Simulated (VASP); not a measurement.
# AlV (Cmmm) in VASP: notebook

The runs below take AlV through single point, with PBEsol.

All numbers are computed with VASP 6.6.1; they aren't measurements. Logs are shortened: lines on timing, memory, paths and dates and some standing lists are left out, and cuts for length are marked.

## 1. The cell of the first run

It takes space group Cmmm (No. 65, orthorhombic). The conventional cell has a = 3.631 Å, b = 4.085 Å, c = 3.940 Å, α = 90.00°, β = 90.00°, γ = 90.00°. Within 3.7 Å of Al (site symmetry mmm) lie 8 V at 2.68 to 2.84 Å and 6 Al at 2.73 to 3.63 Å. V (site symmetry mmm) has 8 Al at 2.68 to 2.84 Å and 6 V at 2.73 to 3.63 Å within 3.7 Å.

## 2. Single point, PBEsol (biaxial strain in the a-b plane: +4.0 %)

Input file INCAR:

```
PREC     = Accurate       # precision mode
ENCUT    = 520            # plane-wave cutoff, eV
EDIFF    = 1E-7           # SCF threshold, eV
ISMEAR   = 0              # smearing method
SIGMA    = 0.1            # smearing width, eV
LREAL    = F              # projectors in reciprocal space
LASPH    = T              # aspherical terms in the spheres
NELM     = 100            # most SCF steps
ALGO     = Fast           # electronic algorithm
ISIF     = 2              # what is computed and relaxed
LWAVE    = F              # write WAVECAR
LCHARG   = F              # write CHGCAR
GGA      = PS             # functional
NBANDS   = 24             # bands
```

Input file KPOINTS:

```
Automatic mesh
0
Gamma
  12 10 10
```

Input file POSCAR:

```
AlV
1.0
    3.6308625882      0.0000000000      0.0000000000
    0.0000000000      4.0848246027      0.0000000000
    0.0000000000      0.0000000000      3.9401780163
Al V
2 2
Direct
    0.0000000000      0.0000000000      0.0000000000
    0.5000000000      0.5000000000      0.0000000000
    0.5000000000      0.0000000000      0.5000000000
    0.0000000000      0.5000000000      0.5000000000
```

Potentials or basis: VASP PAW PBE potentials, release 64 (Al, V_sv).

Launch:

```bash
cat potpaw_PBE.64/Al/POTCAR potpaw_PBE.64/V_sv/POTCAR > POTCAR
mpirun -np 1 vasp_std > vasp.out
```

OUTCAR:

```text
PREC = Accurate
   ENCUT = 520
   EDIFF = 1E-7
   ISMEAR = 0
   LREAL = F
   LASPH = T
   NELM = 100
   ISIF = 2
   GGA = PS

 ion  position               nearest neighbor table
   1  0.000  0.000  0.000-   3 2.68   3 2.68   3 2.68   3 2.68   2 2.73   2 2.73   2 2.73   2 2.73
                             4 2.84   4 2.84   4 2.84   4 2.84
   2  0.500  0.500  0.000-   4 2.68   4 2.68   4 2.68   4 2.68   1 2.73   1 2.73   1 2.73   1 2.73
                             3 2.84   3 2.84   3 2.84   3 2.84
   3  0.500  0.000  0.500-   1 2.68   1 2.68   1 2.68   1 2.68   4 2.73   4 2.73   4 2.73   4 2.73
                             2 2.84   2 2.84   2 2.84   2 2.84
   4  0.000  0.500  0.500-   2 2.68   2 2.68   2 2.68   2 2.68   3 2.73   3 2.73   3 2.73   3 2.73
                             1 2.84   1 2.84   1 2.84   1 2.84

  LATTYP: Found a simple orthorhombic cell.
 ALAT       =     3.6308625882
 B/A-ratio  =     1.0851906181
 C/A-ratio  =     1.1250286959

  Lattice vectors:

 A1 = (  -3.6308625882,   0.0000000000,   0.0000000000)
 A2 = (   0.0000000000,   0.0000000000,   3.9401780163)
 A3 = (   0.0000000000,   4.0848246027,   0.0000000000)

Analysis of symmetry for initial positions (statically):
=====================================================================
 Subroutine PRICEL returns following result:

  LATTYP: Found a base centered orthorhombic cell.
 ALAT       =     3.6308625882
 B/A-ratio  =     1.1250286959
 C/A-ratio  =     1.0851906181

  Lattice vectors:

 A1 = (   1.8154312941,  -2.0424123014,   0.0000000000)
 A2 = (   1.8154312941,   2.0424123014,   0.0000000000)
 A3 = (   0.0000000000,   0.0000000000,   3.9401780163)

   2 primitive cells build up your supercell.

 Routine SETGRP: Setting up the symmetry group for a
 simple orthorhombic supercell.

 Subroutine GETGRP returns: Found  8 space group operations
 (whereof  8 operations were pure point group operations)
 out of a pool of  8 trial point group operations.

The static configuration has the point symmetry D_2h.

Analysis of symmetry for dynamics (positions and initial velocities):
=====================================================================
 Subroutine PRICEL returns following result:

  LATTYP: Found a base centered orthorhombic cell.
 ALAT       =     3.6308625882
 B/A-ratio  =     1.1250286959
 C/A-ratio  =     1.0851906181

  Lattice vectors:

 A1 = (   1.8154312941,  -2.0424123014,   0.0000000000)
 A2 = (   1.8154312941,   2.0424123014,   0.0000000000)
 A3 = (   0.0000000000,   0.0000000000,   3.9401780163)

   2 primitive cells build up your supercell.

 Routine SETGRP: Setting up the symmetry group for a
 simple orthorhombic supercell.

 Subroutine GETGRP returns: Found  8 space group operations
 (whereof  8 operations were pure point group operations)
 out of a pool of  8 trial point group operations.

The dynamic configuration has the point symmetry D_2h.

 Subroutine INISYM returns: Found  8 space group operations
 (whereof  8 operations are pure point group operations),
 and found     2 'primitive' translations

----------------------------------------------------------------------------------------

                                     Primitive cell

  volume of cell :      29.2193

  direct lattice vectors                    reciprocal lattice vectors
     1.815431294 -2.042412301  0.000000000     0.275416647 -0.244808553  0.000000000
     1.815431294  2.042412301  0.000000000     0.275416647  0.244808553  0.000000000
     0.000000000  0.000000000  3.940178016     0.000000000  0.000000000  0.253795640

  length of vectors
     2.732624891  2.732624891  3.940178016     0.368490919  0.368490919  0.253795640

  position of ions in fractional coordinates (direct lattice)
     0.000000000  0.000000000  0.000000000
     0.500000000  0.500000000  0.500000000

  ion indices of the primitive-cell ions
   primitive index   ion index
                 1           1
                 2           3

----------------------------------------------------------------------------------------

 KPOINTS: Automatic mesh

Automatic generation of k-mesh.
 Grid dimensions read from file:
 generate k-points for:   12   10   10

 Generating k-lattice:

  Cartesian coordinates                     Fractional coordinates (reciprocal lattice)
     0.022951387  0.000000000  0.000000000     0.083333333  0.000000000  0.000000000
     0.000000000  0.024480855  0.000000000     0.000000000  0.100000000  0.000000000
     0.000000000  0.000000000  0.025379564     0.000000000  0.000000000  0.100000000

  Length of vectors
     0.022951387  0.024480855  0.025379564

  Shift w.r.t. Gamma in fractional coordinates (k-lattice)
     0.000000000  0.000000000  0.000000000

 Subroutine IBZKPT returns following result:
 ===========================================

 Found    252 irreducible k-points:

 Following reciprocal coordinates:
            Coordinates               Weight
  0.000000  0.000000  0.000000      1.000000
  0.083333  0.000000  0.000000      2.000000
  0.166667  0.000000  0.000000      2.000000
  0.250000  0.000000  0.000000      2.000000
  0.333333  0.000000  0.000000      2.000000
  0.416667  0.000000  0.000000      2.000000
[... 16 lines left out ...]
  0.083333  0.300000  0.000000      4.000000
  0.166667  0.300000  0.000000      4.000000
 [... further k-points ...]
   k-points           NKPTS =    252   k-points in BZ     NKDIM =    252   number of bands    NBANDS=     24
   number of dos      NEDOS =    301   number of ions     NIONS =      4
   total plane-waves  NPLWV =  25200
   dimension x,y,z NGX =    28 NGY =   30 NGZ =   30
   dimension x,y,z NGXF=    56 NGYF=   60 NGZF=   60
   ions per type =               2   2
   NGX,Y,Z   is equivalent  to a cutoff of  12.82, 12.21, 12.66 a.u.
   NGXF,Y,Z  is equivalent  to a cutoff of  25.64, 24.42, 25.32 a.u.
 SYSTEM =  unknown system
   PREC   = accura    normal or accurate (medium, high low for compatibility)
   ISTART =      0    job   : 0-new  1-cont  2-samecut
   ICHARG =      2    charge: 1-file 2-atom 10-const
   ISPIN  =      1    spin polarized calculation?
   LNONCOLLINEAR =      F non collinear calculations
   LSORBIT =      F    spin-orbit coupling
   LASPH  =      T    aspherical Exc in radial PAW
   ENCUT  =  520.0 eV  38.22 Ry    6.18 a.u.   6.75  7.60  7.33*2*pi/ulx,y,z
   NELM   =    100;   NELMIN=  2; NELMDL= -5     # of ELM steps
   EDIFF  = 0.1E-06   stopping-criterion for ELM
   LREAL  =      F    real-space projection
   EDIFFG = 0.1E-05   stopping-criterion for IOM
   NSW    =      0    number of steps for IOM
   IBRION =     -1    ionic relax: 0-MD 1-quasi-New 2-CG
   NFREE  =      0    steps in history (QN), initial steepest desc. (CG)
   ISIF   =      2    stress and relaxation
   ISYM   =      2    0-nonsym 1-usesym 2-fastsym
   POTIM  = 0.5000    time-step for ionic-motion
   TEBEG  =    0.0;   TEEND  =   0.0 temperature during run
   PSTRESS=    0.0 pullay stress
   NELECT =      32.0000    total number of electrons
   NUPDOWN=      -1.0000    fix difference up-down
   EMIN   =  10.00;   EMAX   =-10.00  energy-range for DOS
   EFERMI =   0.00;   METHOD = LEGACY
   ISMEAR =     0;   SIGMA  =   0.10  broadening in eV -4-tet -1-fermi 0-gaus
   EFERMI_NEDOS =   21; number of points for ismear=-14 and -15
   IALGO  =     68    algorithm
   IMIX   =      4    mixing-type and parameters
     AMIX     =   0.40;   BMIX     =  1.00
     AMIX_MAG =   1.60;   BMIX_MAG =  1.00
  volume/ion in A,a.u.               =      14.61        98.59
  Fermi-wavevector in a.u.,A,eV,Ry     =   1.339343  2.530991 24.406669  1.793840
  Thomas-Fermi vector in A             =   2.467742
   LORBIT       =      0    0 simple, 1 ext, 2 COOP (PROOUT), +10 PAW based schemes
   GGA     = PS    functional components
   LHFCALC =     F    Hartree Fock is set to
   AEXX    =    0.0000 exact exchange contribution
   IVDW    =     0    specifies the selected vdW correction
   LEPSILON=     F    determine dielectric tensor
   LRPA    =     F    only Hartree local field effects (RPA)
 non-spin polarized calculation
 RMM-DIIS sequential band-by-band and
 Gauss-broadening in eV      SIGMA  =   0.10
  energy-cutoff  :      520.00
  volume of cell :       58.44
 maximum number of plane-waves:      1602
 NGX is ok and might be reduce to    28
   NGX = 13   NGY = 15   NGZ = 15

 number of electron      32.0000014 magnetization

 Free energy of the ion-electron system (eV)
  ---------------------------------------------------
  ext. energy  EPLUGINS =         0.00000000
  ---------------------------------------------------
  free energy    TOTEN  =       -28.16529171 eV

  energy without entropy =      -28.15266162  energy(sigma->0) =      -28.15897667

 E-fermi :   8.8903     XC(G=0): -11.6482

 val. band max:        8.8879327620   @ k =   0.0000   0.2000   0.5000
 cond. band min:       8.8925207344   @ k =   0.1667   0.1000   0.5000
 fundamental gap:      0.0045879724
 Fermi energy:         8.8903483274

 k-point     1 :       0.0000    0.0000    0.0000
  band No.  band energies     occupation
      1     -54.9672      2.00000
      2     -54.8725      2.00000
      3     -29.0223      2.00000
      4     -29.0142      2.00000
      5     -28.9968      2.00000
      6     -28.9242      2.00000
[... 16 lines left out ...]
     23      13.7650      0.00000
     24      15.4247      0.00000

 k-point     2 :       0.0833    0.0000    0.0000
  band No.  band energies     occupation
      1     -54.9655      2.00000
      2     -54.8741      2.00000
      3     -29.0156      2.00000
      4     -29.0125      2.00000
      5     -28.9934      2.00000
      6     -28.9257      2.00000
[... 16 lines left out ...]
     23      13.7895      0.00000
     24      15.5627      0.00000
[... 565 lines left out ...]
     23      13.8505      0.00000
     24      14.8992      0.00000

 k-point    24 :       0.1667    0.3000    0.0000
  band No.  band energies     occupation
      1     -54.9437      2.00000
      2     -54.8955      2.00000
      3     -29.0164      2.00000
      4     -28.9915      2.00000
      5     -28.9457      2.00000
      6     -28.8478      2.00000
[... 16 lines left out ...]
     23      12.9514      0.00000
     24      15.1265      0.00000

 [... further k-points ...]

------------------------ aborting loop because EDIFF is reached ----------------------------------------

  FORCE on cell =-STRESS in cart. coord.  units (eV):
  Direction    XX          YY          ZZ          XY          YZ          ZX
  --------------------------------------------------------------------------------------
  -------------------------------------------------------------------------------------
  Total       -2.8821229     -4.1632432     -0.7691367      0.0000000      0.0000000      0.0000000
  in kB      -79.0176320   -114.1414263    -21.0870134      0.0000000      0.0000000      0.0000000
  external PRESSURE =     -71.4153572 kB  Pullay stress =       0.0000000 kB

 VOLUME and BASIS-vectors are now :
 -----------------------------------------------------------------------------
  energy-cutoff  :      520.00
  volume of cell :       58.44
      direct lattice vectors                 reciprocal lattice vectors
     3.630862588  0.000000000  0.000000000     0.275416647  0.000000000  0.000000000
     0.000000000  4.084824603  0.000000000     0.000000000  0.244808553  0.000000000
     0.000000000  0.000000000  3.940178016     0.000000000  0.000000000  0.253795640

 POSITION                                       TOTAL-FORCE (eV/Angst)
 -----------------------------------------------------------------------------------
      0.00000      0.00000      0.00000         0.000000     -0.000000     -0.000000
      1.81543      2.04241      0.00000         0.000000     -0.000000     -0.000000
      1.81543      0.00000      1.97009        -0.000000     -0.000000      0.000000
      0.00000      2.04241      1.97009        -0.000000      0.000000     -0.000000
 -----------------------------------------------------------------------------------
    total drift:                                0.000000      0.000000      0.000000

  FREE ENERGIE OF THE ION-ELECTRON SYSTEM (eV)
  ---------------------------------------------------
  free  energy   TOTEN  =       -28.1652917146 eV

  energy  without entropy=      -28.1526616212  energy(sigma->0) =      -28.15897667
```

Run time: 4.1 min. Hardware: 1 thread of AMD EPYC 9R45 (Zen 5), shared host; peak memory 0.36 GiB.

What came out:

| Item | Value |
| --- | --- |
| Free energy | -28.1653 eV |
| Pressure | -7.1 GPa |
| Band gap on the k mesh | zero (bands 16 and 17 overlap by 1.70 eV) |

Caveat: the cell differs from its parent crystal (biaxial strain in the a-b plane: +4.0 %); the cell stands under tension; the PAW data sets were made with another functional, which shifts forces and pressure a little.

## 3. Single point, PBEsol (biaxial strain in the a-b plane: +6.0 %, then relaxed in part)

Input file INCAR:

```
ALGO = Fast
EDIFF = 1E-7
ENCUT = 520
GGA = PS
ISIF = 2
ISMEAR = 0
LASPH = T
LCHARG = F
LREAL = F
LWAVE = F
NBANDS = 24
NELM = 100
PREC = Accurate
SIGMA = 0.1
```

Input file KPOINTS:

```
k-points
0
Gamma
  12 10 10
```

Input file POSCAR:

```
AlV
1.0
    3.7006868687      0.0000000000      0.0000000000
    0.0000000000      4.1633789220      0.0000000000
    0.0000000000      0.0000000000      3.7920507779
Al V
2 2
Direct
    0.0000000000      0.0000000000      0.0000000000
    0.5000000000      0.5000000000      0.0000000000
    0.5000000000      0.0000000000      0.5000000000
    0.0000000000      0.5000000000      0.5000000000
```

Potentials or basis: VASP PAW PBE potentials, release 64 (Al, V_sv).

Launch:

```bash
cat potpaw_PBE.64/Al/POTCAR potpaw_PBE.64/V_sv/POTCAR > POTCAR
mpirun -np 1 vasp_std > vasp.out
```

It took 3.5 min on 1 thread of AMD EPYC 9R45 (Zen 5), shared host; peak memory 0.36 GiB.

It converged, with:

| Quantity | Value |
| --- | --- |
| Free energy | -28.0363 eV |
| Pressure | -6.9 GPa |
| Band gap on the k mesh | zero (bands 16 and 17 overlap by 1.24 eV) |

Stress tensor (GPa, compression positive):
```
 -7.43   0.00   0.00
  0.00 -13.27   0.00
  0.00   0.00   0.12
```

Levels at points of the mesh, in eV from the Fermi level:
```csv
k point,band 12,band 13,band 14,band 15,band 16,band 17,band 18,band 19,band 20,band 21
"(0.00, 0.00, 0.00)",-1.69,-1.42,-1.24,-0.98,-0.66,0.13,0.28,0.97,1.36,1.95
"(0.50, 0.00, 0.00)",-1.61,-1.29,-1.29,-1.29,-1.29,0.15,0.15,1.01,1.01,3.19
"(0.00, 0.50, 0.00)",-1.55,-1.03,-1.03,-0.44,-0.44,0.11,0.11,0.34,0.34,3.77
"(0.50, 0.50, 0.00)",-4.92,-2.00,-2.00,-1.02,-1.02,0.87,0.87,1.43,1.43,5.60
"(0.00, 0.00, 0.50)",-3.05,-2.32,-1.22,0.20,0.58,1.04,1.28,1.31,1.98,2.81
"(0.50, 0.00, 0.50)",-3.22,-1.42,-1.42,-0.34,-0.34,0.60,0.60,0.73,0.73,1.10
"(0.00, 0.50, 0.50)",-3.72,-1.07,-1.07,0.16,0.16,0.41,0.41,0.73,0.73,1.09
"(0.50, 0.50, 0.50)",-3.11,-1.86,-1.86,-1.52,-1.52,0.77,0.77,0.92,0.92,1.14
```

Caveat: the cell differs from its parent crystal (biaxial strain in the a-b plane: +6.0 %, then relaxed in part); the cell stands under tension; the PAW data sets were made with another functional, which shifts forces and pressure a little.
